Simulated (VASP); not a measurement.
Write the native input for VASP 6.6.1 that does the following.

| Property | Result |
| --- | --- |
| Task | relaxation of cell and atoms |
| Functional | PBE |
| Potentials or basis | VASP PAW PBE potentials, release 64 (Pr_3, Al, Mo_sv), 4f in core |
| Cutoff | 500 eV |
| k mesh | 6 × 6 × 2 |
| Occupations | gaussian, width 0.1 eV |
| Spin | no spin polarisation |
| Dipole correction | no |
| Further INCAR settings | ALGO = Normal; EDIFF = 1e-07; IBRION = 2; EDIFFG = -0.04; NSW = 90; ISIF = 3 |

The structure of PrAl3Mo2 lies in POSCAR:

```
PrAl3Mo2
1.0
    3.2832188200      0.0000000000      0.0000000000
    0.0000000000      3.2832188200      0.0000000000
    0.0000000000      0.0000000000      9.8158663600
Pr Al Mo
1 3 2
Direct
    0.0000000000      0.0000000000      0.0000000000
    0.5000000000      0.5000000000      0.1837450000
    0.5000000000      0.5000000000      0.5000000000
    0.5000000000      0.5000000000      0.8162550000
    0.0000000000      0.0000000000      0.3342649900
    0.0000000000      0.0000000000      0.6657350100
```

The cell was generated, and may not be a known phase.

These files were run (other wordings do the same):

INCAR

```
SYSTEM = PrAl3Mo2
PREC = Accurate
ENCUT = 500
EDIFF = 1E-7
ISMEAR = 0
SIGMA = 0.1
LREAL = .FALSE.
LASPH = .TRUE.
NELM = 200
ALGO = Normal
ISIF = 3
LWAVE = .FALSE.
LCHARG = .FALSE.
GGA = PE
IBRION = 2
NSW = 90
EDIFFG = -0.04
GGA_COMPAT = .FALSE.
NELMIN = 4
LMAXMIX = 6
```

KPOINTS

```
Automatic mesh
0
G
  6 6 2
  0 0 0
```

Potentials or basis: VASP PAW PBE potentials, release 64 (Pr_3, Al, Mo_sv), 4f in core.

Launch:

```console
$ cat potpaw_PBE.64/Pr_3/POTCAR potpaw_PBE.64/Al/POTCAR potpaw_PBE.64/Mo_sv/POTCAR > POTCAR
$ mpirun -np 1 vasp_std > vasp.out
```

It gave:

```json
{
 "Relaxed volume": "18.88 Å³/atom",
 "Relaxed cell": "a = 3.371 Å, b = 3.371 Å, c = 9.972 Å, α = 90.00°, β = 90.00°, γ = 90.00°",
 "Space group after relaxing (to 0.1 Å)": "P4/mmm (No. 123)",
 "Energy gained by relaxing": "338.9 meV/atom",
 "Ionic steps": "13",
 "Pressure after relaxing": "-0.1 GPa",
 "Largest force after relaxing": "0.012 eV/Å",
 "Band gap on the k mesh": "zero (bands 24 and 25 overlap by 1.42 eV)"
}
```

Caveat: spin-orbit coupling is left out, which moves the levels of the heavy elements; the 4f electrons are frozen in the core, so they carry no moment and show no levels.

It took 5.7 min on 1 thread of AMD EPYC 9R14 (Zen 4), with other jobs on the host, peak memory 0.21 GiB.
